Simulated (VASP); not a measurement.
# A VASP study of Ba2TeSe (RPBE): structure first, properties next, part 2 of 5

What structure does Ba2TeSe take at this level, and what are its properties? The cell is invented: it takes the structure of a Materials Project entry for TePb2Se (space group 166 there), with some of its atoms replaced by other elements, volume scaled by an estimate. It may not be a known or stable phase.

VASP 6.6.1, plane waves and PAW; the level of theory is named at each step.

So far, gap on the k-mesh (eV): step 2 (rough relaxation of the start cell) 1.86. The relaxed cell has a = 4.933, c = 24.222 Å (conventional setting).

The structure was built from a prototype and need not be the compound's stable phase.

## 3. Full relaxation (RPBE)

Level of this step: RPBE; plane waves and PAW (Ba_sv, Te, Se); invented cell (VASP).

Properties are meant for the cell that this level of theory prefers, so cell and atoms are relaxed first (ISIF = 3) until forces and stress are small; EDIFFG sets the threshold.

Contents of INCAR:

```
SYSTEM = Ba2TeSe
PREC = Accurate
ENCUT = 400
EDIFF = 1E-06
NELM = 100
ISMEAR = 0
SIGMA = 0.05
LREAL = .FALSE.
ALGO = Normal
GGA = RP
NBANDS = 22
LORBIT = 11
LWAVE = .FALSE.
LCHARG = .FALSE.
KPAR = 2
IBRION = 2
NSW = 60
ISIF = 3
EDIFFG = -0.01
```

Contents of POSCAR:

```
Ba2TeSe
1.0
    2.4666814261      1.4241387789      8.0739036633
   -2.4666814261      1.4241387789      8.0739036633
    0.0000000000     -2.8482775577      8.0739036633
Ba Te Se
2 1 1
Direct
    0.7453289299      0.7453289299      0.7453289299
    0.2546710701      0.2546710701      0.2546710701
    0.5000000000      0.5000000000      0.5000000000
    0.0000000000      0.0000000000      0.0000000000
```

Contents of KPOINTS:

```
Automatic mesh
0
Gamma
5 5 5
0 0 0
```

PAW data sets: Ba_sv, Te and Se (PBE family, release 64).

Run with:

```bash
$ mpirun -np 2 vasp_std
```

The program printed:

```text
[banner, memory and clock lines left out]
running    2 mpi-ranks, on    1 nodes
 distrk:  each k-point on    1 cores,    2 groups
 distr:  one band on    1 cores,    1 groups

 POSCAR found type information on POSCAR BaTeSe
 POSCAR found :  3 types and       4 ions
 [... a notice as in an earlier step ...]

 LDA part: xc-table for (Slater+PW92), standard interpolation
 POSCAR, INCAR and KPOINTS ok, starting setup
 FFT: planning ... GRIDC
 FFT: planning ... GRID_SOFT
 FFT: planning ... GRID
 WAVECAR not read
 entering main loop
       N       E                     dE             d eps       ncg     rms          rms(c)
DAV:   1     0.185478629226E+03    0.18548E+03   -0.11286E+04   836   0.985E+02
DAV:   2    -0.299272026421E+01   -0.18847E+03   -0.17889E+03  1092   0.202E+02
DAV:   3    -0.168137660129E+02   -0.13821E+02   -0.13749E+02  1152   0.600E+01
DAV:   4    -0.173356491183E+02   -0.52188E+00   -0.52149E+00  1318   0.101E+01
DAV:   5    -0.173407952917E+02   -0.51462E-02   -0.51456E-02  1070   0.109E+00    0.515E+00
DAV:   6    -0.169155126598E+02    0.42528E+00   -0.96649E-01  1028   0.392E+00    0.345E+00
DAV:   7    -0.169598585183E+02   -0.44346E-01   -0.61662E-01  1204   0.319E+00    0.149E+00
DAV:   8    -0.169881863976E+02   -0.28328E-01   -0.77998E-02  1048   0.140E+00    0.327E-01
DAV:   9    -0.169953573051E+02   -0.71709E-02   -0.10855E-02  1040   0.616E-01    0.146E-01
DAV:  10    -0.169988259939E+02   -0.34687E-02   -0.40246E-03  1022   0.322E-01    0.743E-02
DAV:  11    -0.169999003764E+02   -0.10744E-02   -0.21059E-03  1022   0.225E-01    0.281E-02
DAV:  12    -0.169999396735E+02   -0.39297E-04   -0.14319E-04  1240   0.519E-02    0.127E-02
DAV:  13    -0.169999553916E+02   -0.15718E-04   -0.43769E-05  1034   0.315E-02    0.610E-03
DAV:  14    -0.169999566509E+02   -0.12593E-05   -0.33066E-06   936   0.806E-03    0.372E-03
DAV:  15    -0.169999571561E+02   -0.50524E-06   -0.43803E-07   730   0.447E-03
   1 F= -.16999957E+02 E0= -.16999957E+02  d E =-.170000E+02
 curvature:   0.00 expect dE= 0.000E+00 dE for cont linesearch  0.000E+00
 trial: gam= 0.00000 g(F)=  0.147E-04 g(S)=  0.159E-04 ort = 0.000E+00 (trialstep = 0.100E+01)
 search vector abs. value=  0.306E-04
 bond charge predicted
       N       E                     dE             d eps       ncg     rms          rms(c)
DAV:   2    -0.169999981002E+02    0.47237E-05   -0.63191E-05  1054   0.451E-02    0.114E-02
DAV:   3    -0.169999945862E+02    0.35139E-05   -0.61655E-06  1046   0.149E-02    0.394E-03
DAV:   4    -0.169999947143E+02   -0.12806E-06   -0.85610E-07   730   0.558E-03
   2 F= -.16999995E+02 E0= -.16999995E+02  d E =-.375581E-04
 trial-energy change:   -0.000038  1 .order   -0.000025   -0.000031   -0.000020
 step:   2.8089(harm=  2.8089)  dis= 0.00167  next Energy=   -17.000000 (dE=-0.429E-04)
 reached required accuracy - stopping structural energy minimisation
```

Run time: 53 s. Hardware: 2 MPI ranks of Intel Xeon 6975P-C (Granite Rapids), shared host; peak memory 0.88 GiB; 1.7 min of CPU time.

OUTCAR, selected parts (step 3):

```text
  LATTYP: Found a trigonal (rhomboedric) cell.
 ALAT       =     8.5615774764
 COS(alpha) =     0.8339845371

The static configuration has the point symmetry D_3d.

 Found     19 irreducible k-points:

   k-points           NKPTS =     19   k-points in BZ     NKDIM =     19   number of bands    NBANDS=     22

   dimension x,y,z NGX =    56 NGY =   56 NGZ =   56
   dimension x,y,z NGXF=   112 NGYF=  112 NGZF=  112

   ENCUT  =  400.0 eV  29.40 Ry    5.42 a.u.  13.96 13.96 13.96*2*pi/ulx,y,z

   NELECT =      32.0000    total number of electrons

 E-fermi :   1.8736

 k-point     1 :       0.0000    0.0000    0.0000
  band No.  band energies     occupation
    ...
     12       0.4628      2.00000
     13       0.4628      2.00000
     14       1.4836      2.00000
     15       1.5960      2.00000
     16       1.5960      2.00000
     17       4.3111      0.00000
     18       4.8099      0.00000
     19       4.8099      0.00000
     20       4.8113      0.00000
     21       5.4038      0.00000
    ...

 k-point     2 :       0.2000   -0.0000   -0.0000
  band No.  band energies     occupation
    ...
     12       0.4437      2.00000
     13       0.5252      2.00000
     14       0.7967      2.00000
     15       1.2119      2.00000
     16       1.3739      2.00000
     17       4.5545      0.00000
     18       4.9748      0.00000
     19       5.4520      0.00000
     20       5.4603      0.00000
     21       5.6613      0.00000
    ...

  Total       -0.0064517     -0.0064517      0.0223790      0.0000000      0.0000000      0.0000000
  in kB       -0.0607509     -0.0607508      0.2107248      0.0000000      0.0000000      0.0000000
  external PRESSURE =       0.0297410 kB  Pullay stress =       0.0000000 kB

  energy-cutoff  :      400.00
  volume of cell :      170.15
      direct lattice vectors                 reciprocal lattice vectors
     2.466126364  1.423818314  8.076328083     0.202747113  0.117056134  0.041272882
    -2.466126364  1.423818314  8.076328083    -0.202747113  0.117056134  0.041272882
     0.000000000 -2.847636628  8.076328083     0.000000000 -0.234112267  0.041272882

 POSITION                                       TOTAL-FORCE (eV/Angst)
 -----------------------------------------------------------------------------------
      0.00000      0.00000     18.05916        -0.000000      0.000000      0.008448
      0.00000      0.00000      6.16983        -0.000000     -0.000000     -0.008448
      0.00000      0.00000     12.11449         0.000000      0.000000     -0.000000
     -2.46613     -1.42382     16.15266        -0.000000      0.000000     -0.000000
 -----------------------------------------------------------------------------------
    total drift:                                0.000000     -0.000000      0.000000

  FREE ENERGIE OF THE ION-ELECTRON SYSTEM (eV)
  ---------------------------------------------------
  free  energy   TOTEN  =       -16.9999947143 eV

  energy  without entropy=      -16.9999947143  energy(sigma->0) =      -16.99999471

 total charge
# of ion       s       p       d       tot
------------------------------------------
    1        2.008   5.625   0.235   7.869
    2        2.008   5.625   0.235   7.869
    3        1.335   2.129   0.003   3.467
    4        1.432   2.421   0.002   3.855
--------------------------------------------------
tot          6.783  15.800   0.475  23.058

[... 2 parts as in an earlier step ...]

[... 7 further parts left out ...]
```

CONTCAR:

```
Ba2TeSe
   1.00000000000000
     2.4661263638166657    1.4238183138157170    8.0763280829188790
    -2.4661263638166657    1.4238183138157170    8.0763280829188790
     0.0000000000000000   -2.8476366275314264    8.0763280829188737
  Ba              Te              Se
     2     1     1
Direct
     0.7453535017897108    0.7453535017897108    0.7453535017897108
     0.2546464982102891    0.2546464982102891    0.2546464982102891
     0.5000000000000000    0.5000000000000000    0.5000000000000000
     0.0000000000000000    1.0000000000000000    1.0000000000000000
```

Little changed from the start: no atom moved by 0.005 Å and no cell edge by 0.1 %.

This step gave:

| Quantity | Value |
| --- | --- |
| irreducible k-points | 19 |
| free energy (TOTEN) | -17.00 eV |
| Fermi energy | 1.874 eV |
| pressure | 0.002974 GPa |
| conduction bottom at k | -0.4, -0.4, 0.2 |
| least direct gap at k | -0.4, -0.4, 0.2 |
| SCF cycles over all ionic steps | 19 |
| gap on the k-mesh | 1.951 eV |
| least direct gap on the k-mesh | 2.276 eV |

It ends with a largest force of 0.008 eV/Å and a pressure of 0.00 GPa.

## 4. Single point with fields (RPBE)

The relaxed cell gets a fresh self-consistent run, on a basis set for its own volume, to fix the density and to check the remaining stress.

Edit INCAR of step 3 so:

```diff
@@ -13,7 +13,5 @@
 LWAVE = .FALSE.
-LCHARG = .FALSE.
-KPAR = 2
-IBRION = 2
-NSW = 60
-ISIF = 3
-EDIFFG = -0.01
+LCHARG = .TRUE.
+ISIF = 2
+LELF = .TRUE.
+LVHAR = .TRUE.
```

Contents of POSCAR:

```
Ba2TeSe
1.0
    2.4661263638      1.4238183138      8.0763280829
   -2.4661263638      1.4238183138      8.0763280829
    0.0000000000     -2.8476366275      8.0763280829
Ba Te Se
2 1 1
Direct
    0.7453535018      0.7453535018      0.7453535018
    0.2546464982      0.2546464982      0.2546464982
    0.5000000000      0.5000000000      0.5000000000
    0.0000000000      0.0000000000      0.0000000000
```

KPOINTS is that of step 3.

Run with:

```bash
$ mpirun -np 2 vasp_std
```

The program printed:

```text
[banner, memory and clock lines left out]
running    2 mpi-ranks, on    1 nodes
 distrk:  each k-point on    2 cores,    1 groups
 distr:  one band on    1 cores,    2 groups

 POSCAR found type information on POSCAR BaTeSe
 POSCAR found :  3 types and       4 ions
 [... a notice as in an earlier step ...]

 LDA part: xc-table for (Slater+PW92), standard interpolation
 POSCAR, INCAR and KPOINTS ok, starting setup
 FFT: planning ... GRIDC
 FFT: planning ... GRID_SOFT
 FFT: planning ... GRID
 WAVECAR not read
 entering main loop
       N       E                     dE             d eps       ncg     rms          rms(c)
DAV:   1     0.191360387109E+03    0.19136E+03   -0.11213E+04   836   0.984E+02
DAV:   2    -0.288164793142E+01   -0.19424E+03   -0.18543E+03  1094   0.209E+02
DAV:   3    -0.168171742829E+02   -0.13936E+02   -0.13858E+02  1146   0.605E+01
DAV:   4    -0.173364985788E+02   -0.51932E+00   -0.51886E+00  1338   0.100E+01
DAV:   5    -0.173407998436E+02   -0.43013E-02   -0.43009E-02  1046   0.103E+00    0.515E+00
DAV:   6    -0.169156261767E+02    0.42517E+00   -0.96665E-01  1034   0.391E+00    0.345E+00
DAV:   7    -0.169599509804E+02   -0.44325E-01   -0.61679E-01  1216   0.319E+00    0.149E+00
DAV:   8    -0.169881648329E+02   -0.28214E-01   -0.77681E-02  1030   0.139E+00    0.327E-01
DAV:   9    -0.169953816828E+02   -0.72168E-02   -0.10732E-02  1040   0.612E-01    0.146E-01
DAV:  10    -0.169988762378E+02   -0.34946E-02   -0.40623E-03  1028   0.324E-01    0.738E-02
DAV:  11    -0.169999353085E+02   -0.10591E-02   -0.20666E-03  1028   0.223E-01    0.284E-02
DAV:  12    -0.169999759428E+02   -0.40634E-04   -0.14555E-04  1240   0.525E-02    0.123E-02
DAV:  13    -0.169999906616E+02   -0.14719E-04   -0.40616E-05  1034   0.305E-02    0.605E-03
DAV:  14    -0.169999919081E+02   -0.12465E-05   -0.32952E-06   928   0.806E-03    0.366E-03
DAV:  15    -0.169999923883E+02   -0.48017E-06   -0.40908E-07   718   0.432E-03
   1 F= -.16999992E+02 E0= -.16999992E+02  d E =-.201746E-16
```

The job ended after 37 s (2 MPI ranks; peak memory 0.61 GiB; 72 s of CPU time).

Parts of OUTCAR (step 4):

```text
  LATTYP: Found a trigonal (rhomboedric) cell.
 ALAT       =     8.5636506897
 COS(alpha) =     0.8341395806

The static configuration has the point symmetry D_3d.

 Found     19 irreducible k-points:

   ENCUT  =  400.0 eV  29.40 Ry    5.42 a.u.  13.97 13.97 13.97*2*pi/ulx,y,z

   NELECT =      32.0000    total number of electrons

 E-fermi :   1.8733

 k-point     1 :       0.0000    0.0000    0.0000
  band No.  band energies     occupation
    ...
     12       0.4630      2.00000
     13       0.4630      2.00000
     14       1.4837      2.00000
     15       1.5961      2.00000
     16       1.5961      2.00000
     17       4.3110      0.00000
     18       4.8099      0.00000
     19       4.8099      0.00000
     20       4.8114      0.00000
     21       5.4038      0.00000
    ...

 k-point     2 :       0.2000    0.0000    0.0000
  band No.  band energies     occupation
    ...
     12       0.4438      2.00000
     13       0.5254      2.00000
     14       0.7968      2.00000
     15       1.2120      2.00000
     16       1.3740      2.00000
     17       4.5544      0.00000
     18       4.9747      0.00000
     19       5.4521      0.00000
     20       5.4603      0.00000
     21       5.6612      0.00000
    ...

  Total       -0.0088939     -0.0088939      0.0201261      0.0000000      0.0000000      0.0000000
  in kB       -0.0837466     -0.0837465      0.1895110      0.0000000      0.0000000      0.0000000
  external PRESSURE =       0.0073393 kB  Pullay stress =       0.0000000 kB

 POSITION                                       TOTAL-FORCE (eV/Angst)
 -----------------------------------------------------------------------------------
      0.00000      0.00000     18.05916         0.000000      0.000000      0.008691
      0.00000      0.00000      6.16983         0.000000     -0.000000     -0.008691
      0.00000      0.00000     12.11449        -0.000000      0.000000      0.000000
      0.00000      0.00000      0.00000         0.000000     -0.000000      0.000000
 -----------------------------------------------------------------------------------
    total drift:                               -0.000000     -0.000000      0.000000

  FREE ENERGIE OF THE ION-ELECTRON SYSTEM (eV)
  ---------------------------------------------------
  free  energy   TOTEN  =       -16.9999923883 eV

  energy  without entropy=      -16.9999923883  energy(sigma->0) =      -16.99999239

 total charge
# of ion       s       p       d       tot
------------------------------------------
    1        2.008   5.625   0.235   7.869
    2        2.008   5.625   0.235   7.869
    3        1.335   2.129   0.003   3.466
    4        1.432   2.421   0.002   3.855
--------------------------------------------------
tot          6.783  15.800   0.475  23.058

[... 5 parts as in an earlier step ...]

[... 6 further parts left out ...]
```

This step gave:

* SCF cycles: 15
* Fermi energy: 1.873 eV
* pressure: 7.34e-4 GPa

Valence electrons inside each PAW sphere by angular momentum. Sphere charges, by row:

| atom | s (e) | p (e) | d (e) | tot (e) |
| --- | --- | --- | --- | --- |
| Ba1 | 2.008 | 5.625 | 0.235 | 7.869 |
| Ba2 | 2.008 | 5.625 | 0.235 | 7.869 |
| Te3 | 1.335 | 2.129 | 0.003 | 3.466 |
| Se4 | 1.432 | 2.421 | 0.002 | 3.855 |

Valence density in the ac plane of the cell as run, not the conventional one, at fractional y = 0.000, with atoms of Se within 0.2 Å of it. It is the smooth field of the valence electrons, not physical close to the nuclei.

Ten even steps from '_' (-0.02 e/Å³) to '@' (0.83 e/Å³), each cell a mean:
```
..::%%##--..____________________________..--##%%
%%**##@@**::..____________________________..--##
##@@@@@@%%==::..____..______________________..--
--++%%@@%%++--..............__________________..
..::==****++--::......::::::....________________
__....::--==--::......::--==::....______________
____....::::::::......::--++++--....____________
______..............__..::==****--::..__________
______............______..::++##**--....________
______..........__________..::++**++--..________
______....::::....__________..::====--::..______
________..--==--::..__________..::----::..______
________..::==++++--..__________....::::..______
__________..--++**++--..________..........______
__________....--**##++::..____............______
____________....--++**==::..........::......____
______________....--====--........::----::....__
________________....::----::......::==++++--::..
..__________________....::........::==##%%##++::
--..____________________............--##@@@@@@**
##==..____________________________..::++@@@@%%@@
%%%%==..____________________________..::**@@++::
__##%%--..____________________________..--##%%..
```
Columns run along a (8.6 Å), rows up along c (8.6 Å). Atoms in or near the plane, at fractional coordinates: Se at (0.00, 0.00).

ELF in the ac plane of the cell as run, not the conventional one, at fractional y = 0.000, with atoms of Se within 0.2 Å of it. It is the smooth field of the valence electrons, not physical close to the nuclei.

Ten even steps from '_' (0.01) to '@' (0.86), each cell a mean:
```
++**@@@@@@++..________________________::##@@@@%%
@@##%%@@@@%%--__________________________--##@@@@
@@@@@@@@@@@@**::______________..__________--##@@
%%@@@@@@@@@@%%==..__::::..______....________--**
++##@@@@@@@@@@**::__::++++--..__......________::
..--**%%@@@@@@%%==....++####==..__......________
____..--**##%%%%**..__--##@@%%++::__......______
________..--++****--__..++%%@@%%**::__....______
____________..::----..__..**@@@@%%++..__________
______..::::..____....____::**%%@@%%++..________
______..--++++--..__________..++%%%%##--________
________::**####++..__________..--****==..______
__________==##@@%%**::____________::--==::______
__________..++%%@@@@**::____..::..__......______
______..____..++%%@@@@**..__..==++==::..________
______......__..++%%@@%%==....==######==::______
________......__..==##%%**--__::##%%@@%%##++::__
..________......__..--****==....++%%@@@@@@@@##==
**--________......____::----..__::##@@@@@@@@@@%%
@@##--..______....______......__..++@@@@@@@@@@@@
@@@@##==__________________________::##@@@@@@%%@@
%%@@@@##--__________________________==%%@@@@##**
++%%@@@@##::________________________..**@@@@%%++
```
Columns run along a (8.6 Å), rows up along c (8.6 Å). Atoms in or near the plane, at fractional coordinates: Se at (0.00, 0.00).

Electrostatic potential energy in the ac plane of the cell as run, not the conventional one, at fractional y = 0.000, with atoms of Se within 0.2 Å of it. With pseudopotentials it is smooth inside the atoms' cores, unlike the true potential.

Ten even steps from '0' (-39 eV) to '9' (4 eV), each cell a mean:
```
320599999999999999999950
000179999999999999999995
610048999989999999999999
974248999888899999999999
998778999987788999999999
999999999987777899999999
999999999998777789999999
999999999998776778999999
999889999999877677899999
999888899999987767789999
999887788999998777789999
999987777899999887788999
999988777789999998888999
999998776778999999988899
999999877677899999999999
999999987767889999999999
999999998777789999999999
999999999887788999888999
999999999998888999875689
999999999999888999971026
589999999999999999983000
048999999999999999996101
404999999999999999999503
```
Columns run along a (8.6 Å; values clipped at the 3rd and 97th percentile), rows up along c (8.6 Å). Atoms in or near the plane, at fractional coordinates: Se at (0.00, 0.00).

In this run the pressure is 0.00 GPa, small enough to go on; single stress components reach 0.02 GPa.

(Continued in part 3 of 5.)

[Lines on the potential files, build, host, timing and source positions are cut from VASP's logs without a mark.]

[Logs are printed without paths, hosts, clocks, repeated set-up lines and the standing remarks that a program may print on its own settings, such as how far it seeks lower states.]

[Hosts, paths, dates, database ids (printed as entryN), source tags and the programs' standing remarks are cut or masked in the printed files.]

[A measured line is paired with the nearest computed mode of its activity, which favours agreement.]

[In band tables of VASP the shares of atoms and orbitals are scaled to a sum of 1 inside the atoms' spheres.]
